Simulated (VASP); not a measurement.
# MgTe (Fm-3m): band edges, masses and strain, part 2 of 8

Aim: the gap of MgTe, the masses at its band edges and their response to strain. The start is a computed cell from the Materials Project.

VASP 6.6.1, plane waves and PAW; the level of theory is named at each step.

So far, least gap on mesh and path (eV): step 3 (bands on a dense mesh) 0.338.

## 4. Effective masses

Level of this step: LDA; plane waves and PAW (Mg, Te) (VASP).

Masses follow from the curvature at each edge; two step lengths test the parabola and the numerical noise.

INCAR reads:

```
SYSTEM = MgTe
PREC = Accurate
ENCUT = 400
EDIFF = 1E-08
NELM = 100
ISMEAR = 0
SIGMA = 0.02
LREAL = .FALSE.
ALGO = Normal
GGA = CA
NBANDS = 10
LORBIT = 11
LWAVE = .FALSE.
LCHARG = .FALSE.
KPAR = 4
```

POSCAR reads:

```
MgTe
1.0
    0.0000000000      2.9723950000      2.9723950000
    2.9723950000      0.0000000000      2.9723950000
    2.9723950000      2.9723950000      0.0000000000
Mg Te
1 1
Direct
    0.0000000000      0.0000000000      0.0000000000
    0.5000000000      0.5000000000      0.5000000000
```

KPOINTS reads:

```
Automatic mesh
0
Gamma
8 8 8
0 0 0
```

KPOINTS_OPT reads:

```
points round the band edges
26
Reciprocal
  0.0652173900   0.0652173900   0.1304347800 1
  0.5000000000   0.5000000000   0.0000000000 1
  0.0652173900   0.0614328191   0.1266502091 1
  0.0652173900   0.0690019609   0.1342193509 1
  0.0614328191   0.0652173900   0.1266502091 1
  0.0690019609   0.0652173900   0.1342193509 1
  0.0614328191   0.0614328191   0.1304347800 1
  0.0690019609   0.0690019609   0.1304347800 1
  0.0652173900   0.0510252493   0.1162426393 1
  0.0652173900   0.0794095307   0.1446269207 1
  0.0510252493   0.0652173900   0.1162426393 1
  0.0794095307   0.0652173900   0.1446269207 1
  0.0510252493   0.0510252493   0.1304347800 1
  0.0794095307   0.0794095307   0.1304347800 1
  0.5000000000   0.4962154291  -0.0037845709 1
  0.5000000000   0.5037845709   0.0037845709 1
  0.4962154291   0.5000000000  -0.0037845709 1
  0.5037845709   0.5000000000   0.0037845709 1
  0.4962154291   0.4962154291   0.0000000000 1
  0.5037845709   0.5037845709   0.0000000000 1
  0.5000000000   0.4858078593  -0.0141921407 1
  0.5000000000   0.5141921407   0.0141921407 1
  0.4858078593   0.5000000000  -0.0141921407 1
  0.5141921407   0.5000000000   0.0141921407 1
  0.4858078593   0.4858078593   0.0000000000 1
  0.5141921407   0.5141921407   0.0000000000 1
```

Potentials, in the order of the species: Mg and Te (LDA family, release 64).

Started as:

```sh
$ mpirun -np 4 vasp_std
```

The program printed:

```text
[... set-up lines as in an earlier step ...]
 entering main loop
       N       E                     dE             d eps       ncg     rms          rms(c)
[... 10 cycles as in an earlier step ...]
DAV:  11    -0.730928881942E+01    0.99303E-06   -0.66449E-06   650   0.116E-02    0.157E-02
DAV:  12    -0.730928870659E+01    0.11284E-06   -0.27407E-07   658   0.291E-03    0.694E-03
DAV:  13    -0.730928868267E+01    0.23910E-07   -0.84364E-08   654   0.123E-03    0.340E-04
DAV:  14    -0.730928868291E+01   -0.23107E-09   -0.17657E-09   374   0.281E-04
   1 F= -.73092887E+01 E0= -.73092887E+01  d E =-.591748E-11
 Start KPOINTS_OPT (optional k-point list driver)
k-point batch [1-26\26]
       N       E                     dE             ncg
DAV:   1     0.828345562664E+03   -0.27565E+04      528
DAV:   2     0.220835004675E+03   -0.60751E+03      678
DAV:   3     0.196046853287E+03   -0.24788E+02      724
DAV:   4     0.195883636744E+03   -0.16322E+00      690
DAV:   5     0.195882614165E+03   -0.10226E-02      678
DAV:   6     0.195882609176E+03   -0.49884E-05      704
DAV:   7     0.195882609156E+03   -0.20018E-07      676
DAV:   8     0.195882609155E+03   -0.10461E-08      680
```

It took 5.4 s on 4 MPI ranks of Intel Xeon Platinum 8259CL at 2.50GHz (Skylake/Cascade Lake), shared host; peak memory 0.56 GiB.

OUTCAR, selected parts (step 4):

```text
The static configuration has the point symmetry O_h .

 Found     29 irreducible k-points:

   NELECT =       8.0000    total number of electrons

 E-fermi :   4.4958

 k-point     1 :       0.0000    0.0000    0.0000
  band No.  band energies     occupation
      1      -7.0408      2.00000
      2       4.4152      2.00000
      3       4.4152      2.00000
      4       4.4152      2.00000
      5       6.4477      0.00000
      6      10.4080      0.00000
      7      10.4080      0.00000
      8      10.4080      0.00000
      9      12.6251      0.00000
    ...

 k-point     2 :       0.1250    0.0000    0.0000
  band No.  band energies     occupation
      1      -6.9122      2.00000
      2       3.1767      2.00000
      3       4.3258      2.00000
      4       4.3258      2.00000
      5       7.3629      0.00000
      6      10.2202      0.00000
      7      10.5539      0.00000
      8      10.5539      0.00000
      9      11.3256      0.00000
    ...

  Total       -0.8355776     -0.8355776     -0.8355776      0.0000000      0.0000000     -0.0000000
  in kB      -25.4887063    -25.4887063    -25.4887063      0.0000000      0.0000000     -0.0000000
  external PRESSURE =     -25.4887063 kB  Pullay stress =       0.0000000 kB

 POSITION                                       TOTAL-FORCE (eV/Angst)
 -----------------------------------------------------------------------------------
      0.00000      0.00000      0.00000         0.000000     -0.000000     -0.000000
      2.97240      2.97240      2.97240        -0.000000      0.000000      0.000000
 -----------------------------------------------------------------------------------
    total drift:                                0.000000      0.000000      0.000000

  FREE ENERGIE OF THE ION-ELECTRON SYSTEM (eV)
  ---------------------------------------------------
  free  energy   TOTEN  =        -7.3092886829 eV

  energy  without entropy=       -7.3092886829  energy(sigma->0) =       -7.30928868

[... 9 parts as in an earlier step ...]

[... 5 further parts left out ...]
```

Numbers from this step:

```
SCF cycles           : 14
bands                : 10
irreducible k-points : 29
free energy (TOTEN)  : -7.309 eV
Fermi energy         : 4.496 eV
pressure             : -2.549 GPa
```

Central differences; holes have negative curvature. Effective masses along the Cartesian axes:

| edge | band from the gap | direction | step (Å⁻¹) | mass (electron masses) |
| --- | --- | --- | --- | --- |
| VBM | -1 | x | 0.008 | -0.3686 |
| VBM | -1 | y | 0.008 | -0.3686 |
| VBM | -1 | z | 0.008 | -0.672 |
| VBM | -1 | x | 0.03 | -0.3713 |
| VBM | -1 | y | 0.03 | -0.3713 |
| VBM | -1 | z | 0.03 | -0.6732 |
| CBM | 1 | x | 0.008 | 0.1622 |
| CBM | 1 | y | 0.008 | 0.1622 |
| CBM | 1 | z | 0.008 | 0.4521 |
| CBM | 1 | x | 0.03 | 0.1627 |
| CBM | 1 | y | 0.03 | 0.1627 |
| CBM | 1 | z | 0.03 | 0.448 |

The run ends at a pressure of -2.55 GPa.

## 5. Bands with spin-orbit coupling

This step: LDA, spin-orbit coupling; plane waves and PAW (Mg, Te) (VASP 6.6.1).

Spin-orbit coupling can split and shift the band edges, more so for heavy elements, so the bands are solved again with spinors.

INCAR reads:

```
SYSTEM = MgTe
PREC = Accurate
ENCUT = 400
EDIFF = 1E-06
NELM = 100
ISMEAR = 0
SIGMA = 0.02
LREAL = .FALSE.
ALGO = Normal
GGA = CA
LNONCOLLINEAR = .TRUE.
MAGMOM = 0 0 0 0 0 0
NBANDS = 20
GGA_COMPAT = .FALSE.
LASPH = .TRUE.
LSORBIT = .TRUE.
LORBIT = 11
LWAVE = .FALSE.
LCHARG = .FALSE.
KPAR = 4
ISIF = 2
```

POSCAR is that of step 4.

KPOINTS is that of step 4.

KPOINTS_OPT reads:

```
Line mode
16
Line-mode
Reciprocal
  0.00000000   0.00000000   0.00000000 GAMMA
  0.50000000   0.00000000   0.50000000 X

  0.50000000   0.00000000   0.50000000 X
  0.50000000   0.25000000   0.75000000 W

  0.50000000   0.25000000   0.75000000 W
  0.37500000   0.37500000   0.75000000 K

  0.37500000   0.37500000   0.75000000 K
  0.00000000   0.00000000   0.00000000 GAMMA

  0.00000000   0.00000000   0.00000000 GAMMA
  0.50000000   0.50000000   0.50000000 L

  0.50000000   0.50000000   0.50000000 L
  0.62500000   0.25000000   0.62500000 U

  0.62500000   0.25000000   0.62500000 U
  0.50000000   0.25000000   0.75000000 W

  0.50000000   0.25000000   0.75000000 W
  0.50000000   0.50000000   0.50000000 L

  0.50000000   0.50000000   0.50000000 L
  0.37500000   0.37500000   0.75000000 K

  0.62500000   0.25000000   0.62500000 U
  0.50000000   0.00000000   0.50000000 X
```

Started as:

```sh
$ mpirun -np 4 vasp_ncl
```

The program printed:

```text
[... set-up lines as in an earlier step ...]
 entering main loop
       N       E                     dE             d eps       ncg     rms          rms(c)
DAV:   1     0.198928671961E+02    0.19893E+02   -0.22563E+03  1160   0.499E+02
DAV:   2    -0.595986920107E+01   -0.25853E+02   -0.23847E+02  1544   0.934E+01
DAV:   3    -0.762534612571E+01   -0.16655E+01   -0.16544E+01  1476   0.238E+01
DAV:   4    -0.765045355955E+01   -0.25107E-01   -0.25103E-01  1504   0.347E+00
DAV:   5    -0.765089232466E+01   -0.43877E-03   -0.43876E-03  1400   0.420E-01    0.425E+00
DAV:   6    -0.745198899203E+01    0.19890E+00   -0.12772E-01  1268   0.205E+00    0.268E+00
DAV:   7    -0.740758584808E+01    0.44403E-01   -0.69498E-02  1320   0.143E+00    0.183E+00
DAV:   8    -0.740550576415E+01    0.20801E-02   -0.48525E-03  1516   0.407E-01    0.721E-01
DAV:   9    -0.740402515352E+01    0.14806E-02   -0.22660E-03  1236   0.253E-01    0.113E-01
DAV:  10    -0.740403063951E+01   -0.54860E-05   -0.85565E-05  1344   0.603E-02    0.483E-02
DAV:  11    -0.740402839189E+01    0.22476E-05   -0.16469E-06  1452   0.931E-03    0.308E-02
DAV:  12    -0.740402593477E+01    0.24571E-05   -0.15591E-06  1320   0.746E-03    0.576E-03
DAV:  13    -0.740402606833E+01   -0.13356E-06   -0.32523E-08   736   0.120E-03
   1 F= -.74040261E+01 E0= -.74040170E+01  d E =-.182251E-04  mag=     0.0000     0.0000     0.0000
 Start KPOINTS_OPT (optional k-point list driver)
k-point batch [1-29\160]
       N       E                     dE             ncg
DAV:   1     0.810181920985E+03   -0.39695E+04     1168
DAV:   2     0.102705819720E+03   -0.70748E+03     1476
DAV:   3     0.625997524884E+02   -0.40106E+02     1548
DAV:   4     0.619846993012E+02   -0.61505E+00     1644
DAV:   5     0.619786779438E+02   -0.60214E-02     1448
DAV:   6     0.619784309717E+02   -0.24697E-03     1632
DAV:   7     0.619784206584E+02   -0.10313E-04     1304
DAV:   8     0.619784201440E+02   -0.51441E-06     1212
[...]
k-point batch [146-160\160]
       N       E                     dE             ncg
DAV:   1     0.341538788379E+04   -0.31503E+04      600
DAV:   2     0.306233633216E+04   -0.35305E+03      780
DAV:   3     0.304340749123E+04   -0.18929E+02      824
DAV:   4     0.304310286890E+04   -0.30462E+00      788
DAV:   5     0.304309667071E+04   -0.61982E-02      768
DAV:   6     0.304309641293E+04   -0.25778E-03      820
DAV:   7     0.304309640489E+04   -0.80485E-05      704
DAV:   8     0.304309640450E+04   -0.38504E-06      592
```

Wall time 50 s (4 MPI ranks); peak memory 0.97 GiB.

OUTCAR, selected parts (step 5):

```text
   k-points           NKPTS =     29   k-points in BZ     NKDIM =     29   number of bands    NBANDS=     20

   NELECT =       8.0000    total number of electrons

 E-fermi :   4.7310

 k-point     1 :       0.0000    0.0000    0.0000
  band No.  band energies     occupation
    ...
      4       3.8035      1.00000
      5       4.7056      0.96369
      6       4.7056      0.96369
      7       4.7056      0.96369
      8       4.7056      0.96369
      9       6.4513      0.00000
     10       6.4513      0.00000
     11      10.3882      0.00000
     12      10.3882      0.00000
     13      10.3882      0.00000
    ...

  Total       -0.8068761     -0.8068761     -0.8068761      0.0000000      0.0000000     -0.0000000
  in kB      -24.6131868    -24.6131868    -24.6131868      0.0000000      0.0000000     -0.0000000
  external PRESSURE =     -24.6131868 kB  Pullay stress =       0.0000000 kB

 POSITION                                       TOTAL-FORCE (eV/Angst)
 -----------------------------------------------------------------------------------
      0.00000      0.00000      0.00000         0.000000      0.000000     -0.000000
      2.97240      2.97240      2.97240        -0.000000     -0.000000      0.000000
 -----------------------------------------------------------------------------------
    total drift:                                0.000000      0.000000      0.000000

  FREE ENERGIE OF THE ION-ELECTRON SYSTEM (eV)
  ---------------------------------------------------
  free  energy   TOTEN  =        -7.4040260683 eV

  energy  without entropy=       -7.4040078432  energy(sigma->0) =       -7.40401696

 Spin-Orbit-Coupling matrix elements
 Ion:    1  E_soc:     -0.0000967
 Ion:    2  E_soc:     -0.1917656

 magnetization (x)
# of ion       s       p       d       tot
------------------------------------------
    1        0.000  -0.000   0.000   0.000
    2        0.000   0.000   0.000   0.000
--------------------------------------------------
tot          0.000  -0.000   0.000   0.000

 magnetization (y)
# of ion       s       p       d       tot
------------------------------------------
    1        0.000   0.000   0.000   0.000
    2       -0.000   0.000   0.000  -0.000
--------------------------------------------------
tot         -0.000   0.000   0.000  -0.000

 magnetization (z)
# of ion       s       p       d       tot
------------------------------------------
    1       -0.000  -0.000   0.000  -0.000
    2       -0.000  -0.000   0.000  -0.000
--------------------------------------------------
tot         -0.000  -0.000   0.000  -0.000

[... 7 parts as in an earlier step ...]

[... 9 further parts left out ...]
```

This step gave:

| Quantity | Value |
| --- | --- |
| SCF cycles | 13 |
| bands | 20 |
| free energy (TOTEN) | -7.404 eV |
| Fermi energy | 4.731 eV |
| pressure | -2.461 GPa |
| least gap on mesh and path | 0.05330 eV |
| least direct gap on mesh and path | 1.746 eV |
| valence top at k | 0, 0, 0 |

The spin moment in the PAW sphere vanishes on all atoms.

On-site spin-orbit energy by atom:

| atom | on-site spin-orbit energy (eV) |
| --- | --- |
| Mg1 | 0.000 |
| Te2 | -0.192 |

Electronic bands along the path, in eV, zero at the valence-band top; v1 is the highest filled band, c1 the lowest empty one:

| point | v4 | v3 | v2 | v1 | c1 | c2 | c3 | c4 |
| --- | --- | --- | --- | --- | --- | --- | --- | --- |
| Γ | 0.00 | 0.00 | 0.00 | 0.00 | 1.75 | 1.75 | 5.68 | 5.68 |
| 0.47 of the way | -1.48 | -1.48 | -1.04 | -1.04 | 2.50 | 2.50 | 3.86 | 3.86 |
| X | -2.31 | -2.31 | -1.90 | -1.90 | 0.05 | 0.05 | 2.78 | 2.78 |
| 0.47 of the way | -2.76 | -2.76 | -2.44 | -2.44 | 1.14 | 1.14 | 3.67 | 3.67 |
| W | -3.37 | -3.37 | -3.00 | -3.00 | 2.88 | 2.88 | 4.91 | 4.91 |
| 0.47 of the way | -3.52 | -3.52 | -2.40 | -2.40 | 2.20 | 2.20 | 5.09 | 5.09 |
| K | -3.63 | -3.63 | -1.72 | -1.72 | 1.37 | 1.37 | 4.89 | 4.89 |
| 0.47 of the way | -2.07 | -2.07 | -0.52 | -0.52 | 3.80 | 3.80 | 4.65 | 4.65 |
| Γ | 0.00 | 0.00 | 0.00 | 0.00 | 1.75 | 1.75 | 5.68 | 5.68 |
| 0.47 of the way | -0.82 | -0.82 | -0.27 | -0.27 | 3.07 | 3.07 | 5.15 | 5.15 |
| L | -1.08 | -1.08 | -0.52 | -0.52 | 2.82 | 2.82 | 4.09 | 4.09 |
| 0.47 of the way | -2.18 | -2.18 | -1.12 | -1.12 | 2.60 | 2.60 | 4.56 | 4.56 |
| U | -3.63 | -3.63 | -1.72 | -1.72 | 1.37 | 1.37 | 4.89 | 4.89 |
| 0.47 of the way | -3.54 | -3.54 | -2.27 | -2.27 | 2.05 | 2.05 | 5.05 | 5.05 |
| W | -3.37 | -3.37 | -3.00 | -3.00 | 2.88 | 2.88 | 4.91 | 4.91 |
| 0.47 of the way | -2.62 | -2.62 | -1.61 | -1.61 | 2.86 | 2.86 | 4.05 | 4.05 |
| L | -1.08 | -1.08 | -0.52 | -0.52 | 2.82 | 2.82 | 4.09 | 4.09 |
| 0.53 of the way | -2.44 | -2.44 | -1.21 | -1.21 | 2.40 | 2.40 | 4.89 | 4.89 |
| K | -3.63 | -3.63 | -1.72 | -1.72 | 1.37 | 1.37 | 4.89 | 4.89 |
| jump to U | -3.63 | -3.63 | -1.72 | -1.72 | 1.37 | 1.37 | 4.89 | 4.89 |
| 0.53 of the way | -2.74 | -2.74 | -1.98 | -1.98 | 0.56 | 0.56 | 3.28 | 3.28 |
| X | -2.31 | -2.31 | -1.90 | -1.90 | 0.05 | 0.05 | 2.78 | 2.78 |

Of the projections kept (Mg, Te), the largest for each band there; the rest of the weight can lie on other orbitals:

| point | v4 | v3 | v2 | v1 | c1 | c2 | c3 | c4 |
| --- | --- | --- | --- | --- | --- | --- | --- | --- |
| Γ | Te 0.95 | Te 0.95 | Te 0.95 | Te 0.95 | Te 0.60 | Te 0.60 | Te 0.75 | Te 0.75 |
| X | Te 0.92 | Te 0.92 | Te 0.91 | Te 0.91 | Mg 0.75 | Mg 0.75 | Te 0.74 | Te 0.74 |
| W | Te 0.89 | Te 0.89 | Te 0.72 | Te 0.72 | Te 0.62 | Te 0.62 | Mg 0.56 | Mg 0.56 |
| K | Te 0.78 | Te 0.78 | Te 0.93 | Te 0.93 | Mg 0.61 | Mg 0.61 | Te 0.81 | Te 0.81 |
| Γ | Te 0.95 | Te 0.95 | Te 0.95 | Te 0.95 | Te 0.60 | Te 0.60 | Te 0.75 | Te 0.75 |
| L | Te 0.97 | Te 0.97 | Te 0.97 | Te 0.97 | Te 0.73 | Te 0.73 | Mg 0.57 | Mg 0.57 |

(Continued in part 3 of 8.)

[Lines on the potential files, build, host, timing and source positions are cut from VASP's logs without a mark.]

[Logs are printed without paths, hosts, clocks, repeated set-up lines and the standing remarks that a program may print on its own settings, such as how far it seeks lower states.]

[Hosts, paths, dates, database ids (printed as entryN), source tags and the programs' standing remarks are cut or masked in the printed files.]

[In band tables of VASP the shares of atoms and orbitals are scaled to a sum of 1 inside the atoms' spheres.]

[Gaps and slopes under strain along one axis are those of the sampled path and mesh points; where strain splits equal valleys, another of them can be the edge.]
